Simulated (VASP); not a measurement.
# Ca7MnF16 (a cell with a defect) in VASP: single point with PBE

Aim: the single point of Ca7MnF16 (a cell with a defect) with PBE.

Program: VASP 6.6.1. These are calculated values, not measurements. Logs are shortened: lines on timing, memory, paths and dates and some standing lists are left out, and cuts for length are marked.

## 1. The cell of the first run

The cell holds a defect, 24 atoms: a = 7.724 Å, b = 7.724 Å, c = 7.724 Å, α = 120.00°, β = 60.00°, γ = 120.00°.

## 2. Single point, PBE, collinear spin, ferromagnetic start

INCAR reads:

```
  ALGO = Normal
  EDIFF = 1E-7
  ENCUT = 520
  GGA = PE
  ISIF = 2
  ISMEAR = -1
  ISPIN = 2
  LASPH = T
  LCHARG = F
  LMAXMIX = 4
  LORBIT = 11
  LREAL = Auto
  LWAVE = F
  MAGMOM = 0 0 0 0 0 0 0 5 0 0 0 0 0 0 0 0 0 0 0 0 0 0 0 0
  NBANDS = 120
  NELM = 150
  PREC = Accurate
  SIGMA = 0.01
```

KPOINTS reads:

```
k-points
0
Gamma
  2 2 2
```

POSCAR reads:

```
Ca7MnF16
1.0
    5.4620000000      0.0000000000     -5.4620000000
    0.0000000000      5.4620000000      5.4620000000
    5.4620000000     -5.4620000000      0.0000000000
Ca Mn F
7 1 16
Direct
    0.5000000000      0.0000000000      0.5000000000
    0.5000000000      0.0000000000      0.0000000000
    0.0000000000      0.0000000000      0.5000000000
    0.5000000000      0.5000000000      0.5000000000
    0.5000000000      0.5000000000      0.0000000000
    0.0000000000      0.5000000000      0.5000000000
    0.0000000000      0.5000000000      0.0000000000
    0.0000000000      0.0000000000      0.0000000000
    0.8777825521      0.1222174479      0.8777825521
    0.8777825521      0.1222174479      0.3666523436
    0.3666523436      0.1222174479      0.8777825521
    0.8777825521      0.6333476564      0.8777825521
    0.3743316514      0.1229949541      0.3743316514
    0.8770050459      0.6256683486      0.3743316514
    0.3743316514      0.6256683486      0.8770050459
    0.3743316514      0.6256683486      0.3743316514
    0.6256683486      0.3743316514      0.6256683486
    0.6256683486      0.3743316514      0.1229949541
    0.1229949541      0.3743316514      0.6256683486
    0.6256683486      0.8770050459      0.6256683486
    0.1222174479      0.3666523436      0.1222174479
    0.6333476564      0.8777825521      0.1222174479
    0.1222174479      0.8777825521      0.6333476564
    0.1222174479      0.8777825521      0.1222174479
```

Potentials or basis: VASP PAW PBE potentials, release 64 (Ca_sv, Mn_pv, F).

The run is started by

```
> cat potpaw_PBE.64/Ca_sv/POTCAR potpaw_PBE.64/Mn_pv/POTCAR potpaw_PBE.64/F/POTCAR > POTCAR
> mpirun -np 1 vasp_std > vasp.out
```

OUTCAR:

```text
EDIFF = 1E-7
   ENCUT = 520
   GGA = PE
   ISIF = 2
   ISMEAR = -1
   ISPIN = 2
   LASPH = T
   LORBIT = 11
   LREAL = Auto
   NELM = 150
   PREC = Accurate

 ion  position               nearest neighbor table
   1  0.500  0.000  0.500-  13 2.36  20 2.36  17 2.36  16 2.36  10 2.38  11 2.38  22 2.38  23 2.38

   2  0.500  0.000  0.000-  13 2.36  15 2.36  18 2.36  20 2.36   9 2.38  24 2.38  22 2.38  11 2.38

   3  0.000  0.000  0.500-  13 2.36  14 2.36  19 2.36  20 2.36   9 2.38  24 2.38  23 2.38  10 2.38

   4  0.500  0.500  0.500-  16 2.38  17 2.38  15 2.38  13 2.38  14 2.38  18 2.38  19 2.38  20 2.38

   5  0.500  0.500  0.000-  15 2.36  18 2.36  17 2.36  16 2.36  11 2.38  12 2.38  21 2.38  22 2.38

   6  0.000  0.500  0.500-  14 2.36  19 2.36  17 2.36  16 2.36  10 2.38  12 2.38  21 2.38  23 2.38

   7  0.000  0.500  0.000-  14 2.36  15 2.36  18 2.36  19 2.36   9 2.38  24 2.38  21 2.38  12 2.38

   8  0.000  0.000  0.000-  10 2.31  11 2.31  12 2.31  21 2.31  22 2.31  23 2.31   9 2.31  24 2.31

   9  0.878  0.122  0.878-   8 2.31   3 2.38   7 2.38   2 2.38
  10  0.878  0.122  0.367-   8 2.31   6 2.38   1 2.38   3 2.38
  11  0.367  0.122  0.878-   8 2.31   1 2.38   5 2.38   2 2.38
  12  0.878  0.633  0.878-   8 2.31   6 2.38   5 2.38   7 2.38
  13  0.374  0.123  0.374-   1 2.36   2 2.36   3 2.36   4 2.38
  14  0.877  0.626  0.374-   6 2.36   3 2.36   7 2.36   4 2.38
[... 8 lines left out ...]
  23  0.122  0.878  0.633-   8 2.31   6 2.38   1 2.38   3 2.38
  24  0.122  0.878  0.122-   8 2.31   3 2.38   7 2.38   2 2.38

  LATTYP: Found a face centered cubic cell.
 ALAT       =    10.9240000000

  Lattice vectors:

 A1 = (   0.0000000000,  -5.4620000000,  -5.4620000000)
 A2 = (   5.4620000000,   0.0000000000,  -5.4620000000)
 A3 = (   5.4620000000,  -5.4620000000,   0.0000000000)

Analysis of symmetry for initial positions (statically):
=====================================================================
 Subroutine PRICEL returns:
 Original cell was already a primitive cell.

 Routine SETGRP: Setting up the symmetry group for a
 face centered cubic supercell.

 Subroutine GETGRP returns: Found 48 space group operations
 (whereof 48 operations were pure point group operations)
 out of a pool of 48 trial point group operations.

The static configuration has the point symmetry O_h .

Analysis of symmetry for dynamics (positions and initial velocities):
=====================================================================
 Subroutine PRICEL returns:
 Original cell was already a primitive cell.

 Routine SETGRP: Setting up the symmetry group for a
 face centered cubic supercell.

 Subroutine GETGRP returns: Found 48 space group operations
 (whereof 48 operations were pure point group operations)
 out of a pool of 48 trial point group operations.

The dynamic configuration has the point symmetry O_h .

Analysis of structural, dynamic, and magnetic symmetry:
=====================================================================
 Subroutine PRICEL returns:
 Original cell was already a primitive cell.

 Routine SETGRP: Setting up the symmetry group for a
 face centered cubic supercell.

 Subroutine GETGRP returns: Found 48 space group operations
 (whereof 48 operations were pure point group operations)
 out of a pool of 48 trial point group operations.

The overall configuration has the point symmetry O_h .

 Subroutine INISYM returns: Found 48 space group operations
 (whereof 48 operations are pure point group operations),
 and found     1 'primitive' translations

----------------------------------------------------------------------------------------

                                     Primitive cell

  volume of cell :     325.9005

  direct lattice vectors                    reciprocal lattice vectors
     5.462000000  0.000000000 -5.462000000     0.091541560  0.091541560 -0.091541560
     0.000000000  5.462000000  5.462000000     0.091541560  0.091541560  0.091541560
     5.462000000 -5.462000000  0.000000000     0.091541560 -0.091541560  0.091541560

  length of vectors
     7.724434478  7.724434478  7.724434478     0.158554633  0.158554633  0.158554633

  position of ions in fractional coordinates (direct lattice)
     0.500000000  0.000000000  0.500000000
     0.500000000  0.000000000  0.000000000
     0.000000000  0.000000000  0.500000000
     0.500000000  0.500000000  0.500000000
     0.500000000  0.500000000  0.000000000
     0.000000000  0.500000000  0.500000000
[... 16 lines left out ...]
     0.122217448  0.877782552  0.633347656
     0.122217448  0.877782552  0.122217448

  ion indices of the primitive-cell ions
   primitive index   ion index
                 1           1
                 2           2
                 3           3
                 4           4
                 5           5
                 6           6
[... 16 lines left out ...]
                23          23
                24          24

----------------------------------------------------------------------------------------

 KPOINTS: k-points

Automatic generation of k-mesh.
 Grid dimensions read from file:
 generate k-points for:    2    2    2

 Generating k-lattice:

  Cartesian coordinates                     Fractional coordinates (reciprocal lattice)
     0.045770780  0.045770780 -0.045770780     0.500000000  0.000000000  0.000000000
     0.045770780  0.045770780  0.045770780     0.000000000  0.500000000  0.000000000
     0.045770780 -0.045770780  0.045770780     0.000000000  0.000000000  0.500000000

  Length of vectors
     0.079277316  0.079277316  0.079277316

  Shift w.r.t. Gamma in fractional coordinates (k-lattice)
     0.000000000  0.000000000  0.000000000

 Subroutine IBZKPT returns following result:
 ===========================================

 Found      3 irreducible k-points:

 Following reciprocal coordinates:
            Coordinates               Weight
  0.000000  0.000000  0.000000      1.000000
  0.500000  0.000000  0.000000      4.000000
  0.500000  0.500000  0.000000      3.000000
   k-points           NKPTS =      3   k-points in BZ     NKDIM =      3   number of bands    NBANDS=    120
   number of dos      NEDOS =    301   number of ions     NIONS =     24
   total plane-waves  NPLWV = 216000
   dimension x,y,z NGX =    60 NGY =   60 NGZ =   60
   dimension x,y,z NGXF=   120 NGYF=  120 NGZF=  120
   ions per type =               7   1  16
   NGX,Y,Z   is equivalent  to a cutoff of  12.91, 12.91, 12.91 a.u.
   NGXF,Y,Z  is equivalent  to a cutoff of  25.83, 25.83, 25.83 a.u.
 SYSTEM =  unknown system
   PREC   = accura    normal or accurate (medium, high low for compatibility)
   ISTART =      0    job   : 0-new  1-cont  2-samecut
   ICHARG =      2    charge: 1-file 2-atom 10-const
   ISPIN  =      2    spin polarized calculation?
   LNONCOLLINEAR =      F non collinear calculations
   LSORBIT =      F    spin-orbit coupling
   LASPH  =      T    aspherical Exc in radial PAW
   ENCUT  =  520.0 eV  38.22 Ry    6.18 a.u.  14.36 14.36 14.36*2*pi/ulx,y,z
   NELM   =    150;   NELMIN=  2; NELMDL= -5     # of ELM steps
   EDIFF  = 0.1E-06   stopping-criterion for ELM
   LREAL  =      T    real-space projection
   EDIFFG = 0.1E-05   stopping-criterion for IOM
   NSW    =      0    number of steps for IOM
   IBRION =     -1    ionic relax: 0-MD 1-quasi-New 2-CG
   NFREE  =      0    steps in history (QN), initial steepest desc. (CG)
   ISIF   =      2    stress and relaxation
   ISYM   =      2    0-nonsym 1-usesym 2-fastsym
   POTIM  = 0.5000    time-step for ionic-motion
   TEBEG  =    0.0;   TEEND  =   0.0 temperature during run
   PSTRESS=    0.0 pullay stress
   NELECT =     195.0000    total number of electrons
   NUPDOWN=      -1.0000    fix difference up-down
   EMIN   =  10.00;   EMAX   =-10.00  energy-range for DOS
   EFERMI =   0.00;   METHOD = LEGACY
   ISMEAR =    -1;   SIGMA  =   0.01  broadening in eV -4-tet -1-fermi 0-gaus
   EFERMI_NEDOS =   21; number of points for ismear=-14 and -15
   IALGO  =     38    algorithm
   IMIX   =      4    mixing-type and parameters
     AMIX     =   0.40;   BMIX     =  1.00
     AMIX_MAG =   1.60;   BMIX_MAG =  1.00
  volume/ion in A,a.u.               =      13.58        91.64
  Fermi-wavevector in a.u.,A,eV,Ry     =   1.379509  2.606895 25.892516  1.903046
  Thomas-Fermi vector in A             =   2.504472
   LORBIT       =     11    0 simple, 1 ext, 2 COOP (PROOUT), +10 PAW based schemes
   GGA     = PE    functional components
   LHFCALC =     F    Hartree Fock is set to
   AEXX    =    0.0000 exact exchange contribution
   IVDW    =     0    specifies the selected vdW correction
   LEPSILON=     F    determine dielectric tensor
   LRPA    =     F    only Hartree local field effects (RPA)
 spin polarized calculation
  energy-cutoff  :      520.00
  volume of cell :      325.90
 maximum number of plane-waves:      8801
 NGX is ok and might be reduce to    60
   NGX = 29   NGY = 29   NGZ = 29

 number of electron     195.0000002 magnetization       5.0000005

 Free energy of the ion-electron system (eV)
  ---------------------------------------------------
  ext. energy  EPLUGINS =         0.00000000
  ---------------------------------------------------
  free energy    TOTEN  =      -140.76131263 eV

  energy without entropy =     -140.76131263  energy(sigma->0) =     -140.76131263

 E-fermi :   1.7698     XC(G=0):  -9.6375

 val. band max:        1.3726181588   @ k =   0.5000   0.5000   0.0000
 cond. band min:       5.0082426828   @ k =   0.0000   0.0000   0.0000
 fundamental gap:      3.6356245240
 Fermi energy:         1.7698104278

 spin component 1

 k-point     1 :       0.0000    0.0000    0.0000
  band No.  band energies     occupation
      1     -47.3939      1.00000
      2     -47.3939      1.00000
      3     -47.3939      1.00000
      4     -37.1271      1.00000
      5     -36.9890      1.00000
      6     -36.9685      1.00000
[... 325 lines left out ...]
    108       7.8259      0.00000
    109       8.1941      0.00000
 Fermi energy:         1.7698104278

 spin component 2

 k-point     1 :       0.0000    0.0000    0.0000
  band No.  band energies     occupation
      1     -42.3892      1.00000
      2     -42.3892      1.00000
      3     -42.3892      1.00000
      4     -37.1270      1.00000
      5     -36.9881      1.00000
      6     -36.9676      1.00000
[... 325 lines left out ...]
    108       8.0370      0.00000
    109       8.2388      0.00000
 [bands above 109 left out]

------------------------ aborting loop because EDIFF is reached ----------------------------------------

  FORCE on cell =-STRESS in cart. coord.  units (eV):
  Direction    XX          YY          ZZ          XY          YZ          ZX
  --------------------------------------------------------------------------------------
  -------------------------------------------------------------------------------------
  Total        1.6590523      1.6590523      1.6590523      0.0000000     -0.0000000     -0.0000000
  in kB        8.1561572      8.1561572      8.1561572      0.0000000     -0.0000000     -0.0000000
  external PRESSURE =       8.1561572 kB  Pullay stress =       0.0000000 kB

 VOLUME and BASIS-vectors are now :
 -----------------------------------------------------------------------------
  energy-cutoff  :      520.00
  volume of cell :      325.90
      direct lattice vectors                 reciprocal lattice vectors
     5.462000000  0.000000000 -5.462000000     0.091541560  0.091541560 -0.091541560
     0.000000000  5.462000000  5.462000000     0.091541560  0.091541560  0.091541560
     5.462000000 -5.462000000  0.000000000     0.091541560 -0.091541560  0.091541560

 POSITION                                       TOTAL-FORCE (eV/Angst)
 -----------------------------------------------------------------------------------
      5.46200     -2.73100     -2.73100         0.000000      0.000000      0.000000
      2.73100      0.00000     -2.73100         0.000000      0.000000      0.000000
      2.73100     -2.73100      0.00000         0.000000      0.000000      0.000000
      5.46200      0.00000      0.00000         0.000000      0.000000      0.000000
      2.73100      2.73100      0.00000         0.000000      0.000000      0.000000
      2.73100      0.00000      2.73100         0.000000      0.000000      0.000000
[... 16 lines left out ...]
      4.12690      1.33510      4.12690         0.009411     -0.009411      0.009411
      1.33510      4.12690      4.12690        -0.009411      0.009411      0.009411
 -----------------------------------------------------------------------------------
    total drift:                               -0.000000      0.000000     -0.000000

  FREE ENERGIE OF THE ION-ELECTRON SYSTEM (eV)
  ---------------------------------------------------
  free  energy   TOTEN  =      -140.7613126348 eV

  energy  without entropy=     -140.7613126348  energy(sigma->0) =     -140.76131263

 total charge

# of ion       s       p       d       tot
------------------------------------------
    1        2.020   5.869   0.212   8.102
    2        2.020   5.869   0.212   8.102
    3        2.020   5.869   0.212   8.102
    4        2.020   5.868   0.209   8.096
    5        2.020   5.869   0.212   8.102
    6        2.020   5.869   0.212   8.102
[... 16 lines left out ...]
   23        1.734   4.376   0.000   6.110
   24        1.734   4.376   0.000   6.110
--------------------------------------------------
tot         42.012 117.308   6.375 165.694

 magnetization (x)

# of ion       s       p       d       tot
------------------------------------------
    1        0.000   0.000   0.001   0.001
    2        0.000   0.000   0.001   0.001
    3        0.000   0.000   0.001   0.001
    4       -0.000   0.000   0.000   0.000
    5        0.000   0.000   0.001   0.001
    6        0.000   0.000   0.001   0.001
[... 16 lines left out ...]
   23        0.002   0.017   0.000   0.019
   24        0.002   0.017   0.000   0.019
--------------------------------------------------
tot          0.033   0.156   4.582   4.770
```

It took 14 min on 1 thread of Intel Xeon Platinum 8259CL at 2.50GHz (Skylake/Cascade Lake), shared host; peak memory 0.74 GiB.

Results:

```
Free energy                                           : -140.7613 eV
Pressure                                              : 0.8 GPa
Largest force                                         : 0.023 eV/Å
Band gap on the k mesh                                : 3.64 eV
Net moment                                            : 5.00 μB per cell
Site moments                                          : Ca +0.00; Mn +4.61; F +0.02, +0.00 (each value once) μB
Valence electrons inside the program's atomic spheres : Ca 8.10; Mn 11.12; F 6.11, 6.12 (each value once)
```

Forces on the atoms (eV/Å):
```
Ca   0.000  0.000  0.000
Ca   0.000  0.000  0.000
Ca   0.000  0.000  0.000
Ca   0.000  0.000  0.000
Ca   0.000  0.000  0.000
Ca   0.000  0.000  0.000
Ca   0.000  0.000  0.000
Mn   0.000  0.000  0.000
F    0.009 -0.009 -0.009
F   -0.009  0.009 -0.009
F   -0.009 -0.009  0.009
F    0.009  0.009  0.009
F    0.013  0.013  0.013
F   -0.013 -0.013  0.013
F   -0.013  0.013 -0.013
F    0.013 -0.013 -0.013
F   -0.013  0.013  0.013
F    0.013 -0.013  0.013
F    0.013  0.013 -0.013
F   -0.013 -0.013 -0.013
F   -0.009 -0.009 -0.009
F    0.009  0.009 -0.009
F    0.009 -0.009  0.009
F   -0.009  0.009  0.009
```

Caveat: the k points lie up to 0.50 Å⁻¹ apart.
